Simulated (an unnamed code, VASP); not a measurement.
# CaF2 (Fluorite): VASP beside the unnamed code

Aim: how closely do two programs agree when they are given the same cell, functional and k mesh? The cell comes out of the VASP series on this material, whose earlier steps may have relaxed, scaled or displaced it; both programs get it as it stands.

Calculated with the unnamed code; plane waves, with VASP 6.6.1 beside it; relaxation of cell and atoms at LDA.

## Step 1: Starting point

Symmetry: Fm-3m, No. 225, cubic system. Conventional cell: a = 5.338 Å, b = 5.338 Å, c = 5.338 Å, α = 90.00°, β = 90.00°, γ = 90.00°. Nearest to Ca lie 8 F at 2.31 Å. Nearest to F lie 4 Ca at 2.31 Å. Farther neighbours and most contacts between anions are not listed.

Structure file:

```cif
data_structure
_symmetry_space_group_name_H-M 'Fm-3m'
_symmetry_Int_Tables_number 225
_cell_length_a 5.3378
_cell_length_b 5.3378
_cell_length_c 5.3378
_cell_angle_alpha 90.000
_cell_angle_beta 90.000
_cell_angle_gamma 90.000
_cell_volume 152.08
loop_
_atom_site_label
_atom_site_type_symbol
_atom_site_symmetry_multiplicity
_atom_site_Wyckoff_symbol
_atom_site_fract_x
_atom_site_fract_y
_atom_site_fract_z
_atom_site_occupancy
Ca1 Ca 4 a 0.00000 0.00000 0.00000 1
F1 F 8 c 0.25000 0.25000 0.75000 1
```

## Step 2: VASP: relaxation of cell and atoms, LDA

The relaxed volume is the usual yardstick between codes: its relative difference is about their pressure difference at one cell divided by the bulk modulus.

Lines of VASP's logs that name or quote its potential files are left out.

INCAR reads:

```
SYSTEM = CaF2
PREC = Accurate
ENCUT = 520
EDIFF = 1E-06
NELM = 100
ISMEAR = 0
SIGMA = 0.03
LREAL = .FALSE.
ALGO = Normal
GGA = CA
NBANDS = 18
LORBIT = 11
LWAVE = .FALSE.
LCHARG = .FALSE.
KPAR = 2
IBRION = 2
NSW = 50
ISIF = 3
EDIFFG = -0.01
```

POSCAR reads:

```
CaF2
1.0
    0.0000000000      2.6688892328      2.6688892328
    2.6688892328      0.0000000000      2.6688892328
    2.6688892328      2.6688892328      0.0000000000
Ca F
1 2
Direct
    0.0000000000      0.0000000000      0.0000000000
    0.7500000000      0.7500000000      0.7500000000
    0.2500000000      0.2500000000      0.2500000000
```

KPOINTS reads:

```
Automatic mesh
0
Gamma
8 8 8
0 0 0
```

The projector-augmented-wave data sets are Ca_sv and F (LDA family, release 64).

Command:

```sh
$ mpirun -np 2 vasp_std
```

Numbers of over 12 decimals in the logs are rounded to 6 here.

The log of the run:

```text
[banner, memory and clock lines left out]
running    2 mpi-ranks, on    1 nodes
 distrk:  each k-point on    1 cores,    2 groups
 distr:  one band on    1 cores,    1 groups

 POSCAR found type information on POSCAR CaF
 POSCAR found :  2 types and       3 ions
 LDA part: xc-table for (Slater(with rela. corr.)+CA(PZ))
 , standard interpolation
 POSCAR, INCAR and KPOINTS ok, starting setup
 FFT: planning ... GRIDC
 FFT: planning ... GRID_SOFT
 FFT: planning ... GRID
 WAVECAR not read
 entering main loop
       N       E                     dE             d eps       ncg     rms          rms(c)
DAV:   1     0.213587599256E+03    0.21359E+03   -0.13876E+04  1044   0.137E+03
DAV:   2    -0.100876920806E+02   -0.22368E+03   -0.21844E+03  1308   0.368E+02
DAV:   3    -0.199001218618E+02   -0.98124E+01   -0.97850E+01  1112   0.823E+01
DAV:   4    -0.202834580692E+02   -0.38334E+00   -0.38292E+00  1736   0.123E+01
DAV:   5    -0.202873537433E+02   -0.38957E-02   -0.38954E-02  1146   0.133E+00    0.770E+00
DAV:   6    -0.190688197472E+02    0.12185E+01   -0.53219E+00  1070   0.164E+01    0.303E+00
DAV:   7    -0.190270489663E+02    0.41771E-01   -0.15726E-01  1232   0.373E+00    0.165E+00
DAV:   8    -0.190068003293E+02    0.20249E-01   -0.30676E-02  1276   0.195E+00    0.169E-01
DAV:   9    -0.190072126520E+02   -0.41232E-03   -0.42887E-03  1416   0.506E-01    0.112E-01
DAV:  10    -0.190073576711E+02   -0.14502E-03   -0.40022E-04  1178   0.169E-01    0.217E-02
DAV:  11    -0.190073637040E+02   -0.60329E-05   -0.24718E-05  1182   0.522E-02    0.977E-03
DAV:  12    -0.190073629392E+02    0.76475E-06   -0.93023E-06  1660   0.283E-02
   1 F= -.19007363E+02 E0= -.19007363E+02  d E =-.190074E+02
 curvature:   0.00 expect dE= 0.000E+00 dE for cont linesearch  0.000E+00
 trial: gam= 0.00000 g(F)=  0.540E-47 g(S)=  0.129E-04 ort = 0.000E+00 (trialstep = 0.100E+01)
 search vector abs. value=  0.129E-04
 reached required accuracy - stopping structural energy minimisation
```

OUTCAR, selected parts (step 2):

```text
ion  position               nearest neighbor table
   1  0.000  0.000  0.000-   2 2.31   2 2.31   2 2.31   2 2.31   3 2.31   3 2.31   3 2.31   3 2.31

  LATTYP: Found a face centered cubic cell.
 ALAT       =     5.3377784656

 Subroutine GETGRP returns: Found 48 space group operations
 (whereof 48 operations were pure point group operations)

The static configuration has the point symmetry O_h .

 Found     29 irreducible k-points:

   k-points           NKPTS =     29   k-points in BZ     NKDIM =     29   number of bands    NBANDS=     18

   dimension x,y,z NGX =    28 NGY =   28 NGZ =   28
   dimension x,y,z NGXF=    56 NGYF=   56 NGZF=   56

   ENCUT  =  520.0 eV  38.22 Ry    6.18 a.u.   7.02  7.02  7.02*2*pi/ulx,y,z

   NELECT =      24.0000    total number of electrons

 k-points in reciprocal lattice and weights: Automatic mesh
   0.00000000  0.00000000  0.00000000       0.002
   0.12500000  0.00000000  0.00000000       0.016
   0.25000000  0.00000000  0.00000000       0.016
   0.37500000  0.00000000  0.00000000       0.016
   0.50000000  0.00000000  0.00000000       0.008
   0.12500000  0.12500000  0.00000000       0.012
   0.25000000  0.12500000  0.00000000       0.047
   0.37500000  0.12500000  0.00000000       0.047
   0.50000000  0.12500000  0.00000000       0.047
[...]
-0.37500000  0.50000000  0.12500000       0.023
  -0.25000000  0.50000000  0.25000000       0.012

 average (electrostatic) potential at core
       1 -44.9618       2 -76.5062       3 -76.5062

 E-fermi :  -0.7343

 k-point     1 :       0.0000    0.0000    0.0000
  band No.  band energies     occupation
    ...
      8      -3.3710      2.00000
      9      -3.3710      2.00000
     10      -1.2394      2.00000
     11      -1.2394      2.00000
     12      -1.2394      2.00000
     13       6.3469      0.00000
     14       8.3140      0.00000
     15       8.3140      0.00000
     16      10.7791      0.00000
     17      10.7791      0.00000
    ...

 k-point     2 :       0.1250    0.0000    0.0000
  band No.  band energies     occupation
    ...
      8      -3.2896      2.00000
      9      -3.2142      2.00000
     10      -1.4444      2.00000
     11      -1.3205      2.00000
     12      -1.3205      2.00000
     13       6.7650      0.00000
     14       8.3555      0.00000
     15       8.3555      0.00000
     16      10.6069      0.00000
     17      10.7287      0.00000
    ...

 k-point     3 :       0.2500    0.0000    0.0000
  band No.  band energies     occupation
    ...
      8      -3.0788      2.00000
      9      -2.8447      2.00000
     10      -1.8701      2.00000
     11      -1.5230      2.00000
     12      -1.5230      2.00000
     13       7.6884      0.00000
     14       8.4520      0.00000
     15       8.4520      0.00000
     16      10.3251      0.00000
     17      10.6094      0.00000
    ...

  Total       -0.0163224     -0.0163224     -0.0163224      0.0000000      0.0000000     -0.0000000
  in kB       -0.6878169     -0.6878169     -0.6878169      0.0000000      0.0000000     -0.0000000
  external PRESSURE =      -0.6878169 kB  Pullay stress =       0.0000000 kB

  energy-cutoff  :      520.00
  volume of cell :       38.02
      direct lattice vectors                 reciprocal lattice vectors
     0.000000000  2.668889233  2.668889233    -0.187343856  0.187343856  0.187343856
     2.668889233  0.000000000  2.668889233     0.187343856 -0.187343856  0.187343856
     2.668889233  2.668889233  0.000000000     0.187343856  0.187343856 -0.187343856

 POSITION                                       TOTAL-FORCE (eV/Angst)
 -----------------------------------------------------------------------------------
      0.00000      0.00000      0.00000        -0.000000      0.000000     -0.000000
      4.00333      4.00333      4.00333        -0.000000     -0.000000      0.000000
      1.33444      1.33444      1.33444         0.000000      0.000000     -0.000000
 -----------------------------------------------------------------------------------
    total drift:                                0.000000      0.000000      0.000000

  FREE ENERGIE OF THE ION-ELECTRON SYSTEM (eV)
  ---------------------------------------------------
  free  energy   TOTEN  =       -19.0073629392 eV

  energy  without entropy=      -19.0073629392  energy(sigma->0) =      -19.00736294

 reached required accuracy - stopping structural energy minimisation

 total charge
# of ion       s       p       d       tot
------------------------------------------
    1        2.026   5.873   0.258   8.157
    2        1.725   4.376   0.000   6.101
    3        1.725   4.376   0.000   6.101
--------------------------------------------------
tot          5.477  14.625   0.258  20.360

[... 3 further parts left out ...]
```

CONTCAR:

```
CaF2
   1.00000000000000
     0.0000000000000000    2.6688892327999998    2.6688892327999998
     2.6688892327999998    0.0000000000000000    2.6688892327999998
     2.6688892327999998    2.6688892327999998    0.0000000000000000
  Ca              F
     1     2
Direct
     0.0000000000000000    0.0000000000000000    0.0000000000000000
     0.7500000000000000    0.7500000000000000    0.7500000000000000
     0.2500000000000000    0.2500000000000000    0.2500000000000000
```

## Step 3: unnamed code: relaxation of cell and atoms, LDA

The unnamed code runs on its default PAW (the set named soft_2) files.

The same cell, functional (in two slightly different forms), mesh and smearing now go to the unnamed code, which takes its cutoff from its data sets.

input.yaml reads:

```yaml
crystal:
  lattice:
    - [0.0, 2.6688892328, 2.6688892328]
    - [2.6688892328, 0.0, 2.6688892328]
    - [2.6688892328, 2.6688892328, 0.0]
  atoms:
    - { symbol: Ca, position: [0.0, 0.0, 0.0] }
    - { symbol: F, position: [0.75, 0.75, 0.75] }
    - { symbol: F, position: [0.25, 0.25, 0.25] }
hamiltonian:
  xc: lda
  pseudopotentials: { kind: paw }
kpoints:
  mp_grid: { grid: [8, 8, 8] }
scf:
  occupations: { method: gaussian, width: 0.03 }
relax:
  f_tol: 0.01
  max_steps: 60
  cell: { stress_tol: 0.05 }
output:
  forces: true
  stress: true
  write_density: true
  write_potential: true
  elf: true
  volumetric_format: npy
```

Command:

```sh
$ dft run input.yaml --threads 4 --pin off --max-ram 9216MiB --backend cpu --events-out ev --progress --plain --runs-dir out
```

The log of the run:

```text
Engine: dft, aarch64-unknown-linux-gnu
Pseudopotentials: kind: paw
Pseudopotential: Ca, paw, valence charge 10, recommended cutoff 420 eV (normal), Ca.paw
Pseudopotential: F, paw, valence charge 7, recommended cutoff 420 eV (normal), F.paw
Functional definition: SPW92
  exchange = slater_x
  correlation = pw_c
Crystal: 3 atoms, lattice volume = 38.021 Å³
Basis set: ecut = 420 eV, 725 PW (Γ)
Bands: 16, of which v1, the nominal top of the filled ones, is band 12 counted from 1 (11 counted from 0)
Symmetry: 48 space group operations
Space group: Fm-3m (ITA 225), of the structure as read, at distance tolerance 3.4e-5 Å
k-points: 29 of 512
Non-local potential: Ca, projectors of the file, l = 0: 3, l = 1: 2, l = 2: 2
Non-local potential: F, projectors of the file, l = 0: 2, l = 1: 2, l = 2: 1
PAW form: soft (Blöchl's): semilocal exchange-correlation on the pseudo side does not see the compensation charge
PAW frozen core: Ca, regenerated for the run's functional, and the local potential with it (the file was generated under x = pbe(κ = 0.804, μ = 0.219515), c = pbe(β = 0.066725))
PAW frozen core: F, regenerated for the run's functional, and the local potential with it (the file was generated under x = pbe(κ = 0.804, μ = 0.219515), c = pbe(β = 0.066725))
PAW one-centre angular grid: Ca, 110 points (default); XC on 64 Gauss nodes
PAW one-centre angular grid: F, 110 points (default); XC on 64 Gauss nodes
Initial density: superposition of atomic densities (neutral atoms: chi_scale 0, normalization atom), corrected by the library's trained network
Initial wavefunctions: pseudopotential atomic-orbital guess
Functional: x = slater, c = lda
SCF iter   1: F=—  HF=-3366.688117 eV  |F-HF|=—  |Δ(HF+E_count)|=         —  Δρ=1.96e-2  dr2=1.04e-1  ethr=1.77e-3  ⟨swp⟩=6.4  Hψ=2845  notcnv=0
preconditioner: auto → none  [insulator: Δε(μ)=7.065 eV  Ē_g=18.348 eV  σ=0.030 eV  W_gap=1.00  n_scr=14 (ndim 8)  ℏωp=28.2 eV  f_vac=0.104  D(μ)=0.00/eV (n_scr^D=0)  ε∞_Penn≈3.4]
SCF iter   2: F=—  HF=-3366.661624 eV  |F-HF|=—  |Δ(HF+E_count)|=   2.65e-2  Δρ=1.02e-2  dr2=1.87e-2  ethr=4.32e-4  ⟨swp⟩=2.0  Hψ=1100  notcnv=0
SCF iter   3: F=—  HF=-3366.655572 eV  |F-HF|=—  |Δ(HF+E_count)|=   6.05e-3  Δρ=2.03e-3  dr2=7.96e-4  ethr=7.81e-5  ⟨swp⟩=2.0  Hψ=782  notcnv=0
SCF iter   4: F=—  HF=-3366.655333 eV  |F-HF|=—  |Δ(HF+E_count)|=   2.40e-4  Δρ=4.81e-4  dr2=2.38e-5  ethr=3.32e-6  ⟨swp⟩=2.5  Hψ=788  notcnv=0
SCF iter   5: F=—  HF=-3366.655326 eV  |F-HF|=—  |Δ(HF+E_count)|=   6.46e-6  Δρ=3.34e-5  dr2=1.67e-7  ethr=9.92e-8  ⟨swp⟩=2.3  Hψ=702  notcnv=0
SCF iter   6: F=-3366.655326 eV  HF=-3366.655326 eV  |F-HF|=2.17e-9  |Δ(HF+E_count)|=   5.41e-9  Δρ=3.33e-6  dr2=2.80e-9  ethr=4.17e-10  ⟨swp⟩=7.8  Hψ=2523  notcnv=0
SCF 1 converged in 6 iterations: F = -3366.655326 eV  dr2 = 2.80e-9
  greatest PAW one-centre occupation: 0.996 electrons in one spin orbital (limit 2), on the Ca atom at site 0 (counted from 0), in its partial waves of l = 0
relax step   1: F+E_penalty+E_count = -3366.65532613 eV  Δ(F+E_penalty+E_count) = +0.000e0 eV  max|allowed force component| = 8.481e-18 eV/Å  Δτ_max = 0.0000 Å  P = -0.666 GPa  Ω = 38.021 Å³  (6 SCF iters, dr2 threshold 1.00e-7 eV, accepted)
[...]
relax step   2: F+E_penalty+E_count = -3366.65687127 eV  Δ(F+E_penalty+E_count) = -1.545e-3 eV  max|allowed force component| = 4.356e-17 eV/Å  Δτ_max = 0.0000 Å  P = -0.101 GPa  Ω = 37.825 Å³  energy of the carried Pulay correction = +1.076e-3 eV  (4 SCF iters, dr2 threshold 3.00e-7 eV, accepted)
[...]
relax step   3: F+E_penalty+E_count = -3366.65707482 eV  Δ(F+E_penalty+E_count) = -2.036e-4 eV  max|allowed force component| = 4.433e-17 eV/Å  Δτ_max = 0.0000 Å  P = +0.002 GPa  Ω = 37.790 Å³  energy of the carried Pulay correction = +1.269e-3 eV  (4 SCF iters, dr2 threshold 2.57e-8 eV, accepted)
[...]
relax step   4: F+E_penalty+E_count = -3366.65595694 eV  Δ(F+E_penalty+E_count) = +1.118e-3 eV  max|allowed force component| = 3.624e-17 eV/Å  Δτ_max = 0.0000 Å  P = -0.060 GPa  Ω = 37.790 Å³  stress off target by 6.02e-2 GPa  SCF on the basis re-selected at this cell (its energy is not comparable with the rows above)  (5 SCF iters)
[...]
relax step   5: F+E_penalty+E_count = -3366.65607270 eV  Δ(F+E_penalty+E_count) = -1.158e-4 eV  max|allowed force component| = 4.375e-17 eV/Å  Δτ_max = 0.0000 Å  P = -0.003 GPa  Ω = 37.770 Å³  energy of the carried Pulay correction = +1.118e-4 eV  (4 SCF iters, dr2 threshold 9.07e-9 eV, accepted)
[...]
relax step   6: F+E_penalty+E_count = -3366.65607270 eV  Δ(F+E_penalty+E_count) = -2.565e-10 eV  max|allowed force component| = 3.778e-17 eV/Å  Δτ_max = 0.0000 Å  P = -0.005 GPa  Ω = 37.770 Å³  stress off target by 5.14e-3 GPa  SCF on the basis re-selected at this cell (its energy is not comparable with the rows above)  (5 SCF iters)
basis re-selected at this cell: Δ(F+E_penalty+E_count) = -2.565e-10 eV, ΔP = -0.002 GPa vs the last step (what re-selecting the basis moved, of the pressure what is left beyond the Pulay correction that the steps carried, after the strain that the cell walked since its last selection, with what the two solves' SCF thresholds leave and, on support functions, any second-order correction that the steps lacked; it is no  [...]
SCF converged after 5 iterations
Free energy (F): -3366.656073 eV
Harris-Foulkes:  -3366.656073 eV  (|F-HF|=4.55e-12)
Internal energy: -3366.656073 eV  (E = F + TS)
E sigma→0 (E₀):  -3366.656073 eV
Fermi energy:    7.344724 eV
--- Per-component energies (eV) ---
  E_band       = -173.913326
  E_kinetic    = 691.832896
  E_local      = -1725.576208  (includes V_loc(G=0)·N_el)
  E_nonlocal   = 218.438276
  E_hartree    = 608.372462
  E_xc         = -293.504381
  E_vxc        = -374.962395  (∫ρ·V_xc dr)
  E_paw        = -1191.637564  (= ΣΔE_a)
  E_vpaw       = -200.394942  (= ΣTr[D̂ρ^β])
  E_aug_tail   = 0.004083  (compensation charges beyond the density's cutoff)
  E_ewald      = -1675.095306
  E_core_change = 0.509669  (= ΣΔE_core)
  E_smearing   = -0.000000  (= −TS)
  E_closure    = -0.000000  (closes the sum)
  Σ components = -3366.656073   (vs F -3366.656073, Δ=0.00e0)
--- Forces (eV/Å), atoms counted from 1 ---
  atom   1  Ca    -0.00000000     0.00000000     0.00000000
  atom   2  F     -0.00000000    -0.00000000    -0.00000000
  atom   3  F      0.00000000     0.00000000     0.00000000
  max |Σ_I F_I| component: 4.63e-18 eV/Å
--- Stress (GPa, compression-positive) ---
       -0.005138       0.000000       0.000000
       -0.000000      -0.005138       0.000000
       -0.000000       0.000000      -0.005138
  P = ⅓ Tr σ = -0.0051 GPa (-0.051 kbar)
--- Band table (eV; the first three rows and the last of 29) ---
  k-point 0: bands = [... 8 lower, 1.2407, 3.3831, 3.3831, 3.3831, 11.0353, 12.9775, 12.9775, 15.4571]
  k-point 1: bands = [... 8 lower, 1.3986, 3.1779, 3.3010, 3.3010, 11.4535, 13.0192, 13.0192, 15.2851]
  k-point 2: bands = [... 8 lower, 1.7693, 2.7511, 3.0975, 3.0975, 12.3750, 13.1162, 13.1162, 15.0034]
  k-point 28: bands = [... 8 lower, 2.5117, 2.5117, 3.3305, 3.5510, 12.0941, 13.6735, 13.9753, 13.9753]
--- Relaxed structure (4 steps of the walk, 4 accepted, 2 SCFs on fresh bases) ---
  F+E_penalty+E_count = -3366.65607270 eV   max|allowed force component| = 3.778e-17 eV/Å   (the final SCF, on the basis selected at the relaxed cell)
  cell:  # Å, volume = 37.7700 Å³
    - [0, 2.663006, 2.663006]
    - [2.663006, 0, 2.663006]
    - [2.663006, 2.663006, 0]
  atoms:
    - { symbol: Ca, position: [0, 0, 0] }
    - { symbol: F, position: [0.75, 0.75, 0.75] }
    - { symbol: F, position: [0.25, 0.25, 0.25] }
```

Run time: 2.5 s. Hardware: 4 threads of Arm Neoverse V1, shared host; peak memory 0.3 GiB.

## Step 4: Side by side

Known differences besides the PAW data sets themselves: the two LDA forms differ slightly; both relaxations stop at a tolerance, which leaves soft axes loose, and VASP keeps its plane-wave basis; the cutoff is 420 eV in the unnamed code and 520 eV in VASP; the unnamed code makes its cores anew for this functional, VASP keeps those of its LDA data sets; the unnamed code adds a Pulay correction to the stress that steers its cell, VASP none. Total energies have different zeros and are not compared.

Both answers:

| quantity | unnamed code | VASP | difference |
| --- | --- | --- | --- |
| volume (Å³) | 37.77 | 38.02 | -0.66 % |
| edge a after relaxation, in the typed setting (Å) | 3.766 | 3.774 | -0.22 % |

The walks stopped with -0.01 GPa left in the unnamed code and -0.07 GPa in VASP; each walk ends within a tolerance, so the volume difference is uncertain by about these residues over the bulk modulus, most in soft cells.

## Step 5: Outcome

| Quantity | Value |
| --- | --- |
| difference in volume (relaxation of cell and atoms, LDA) | -0.66 % |

The difference in volume is -0.66 % (relaxation of cell and atoms, LDA), within the 1.2 % picked in this series as the mark of a large difference, as far as the stopping tolerances let one tell. Differences of this kind measure data sets and numerical settings, not the functional's error against experiment.

[Lines on the potential files, build, host, timing and source positions are cut from VASP's logs without a mark.]

[Logs are printed without paths, hosts, clocks, repeated set-up lines and the standing remarks that a program may print on its own settings, such as how far it seeks lower states.]

[Hosts, paths, dates, database ids (printed as entryN), source tags and the programs' standing remarks are cut or masked in the printed files.]
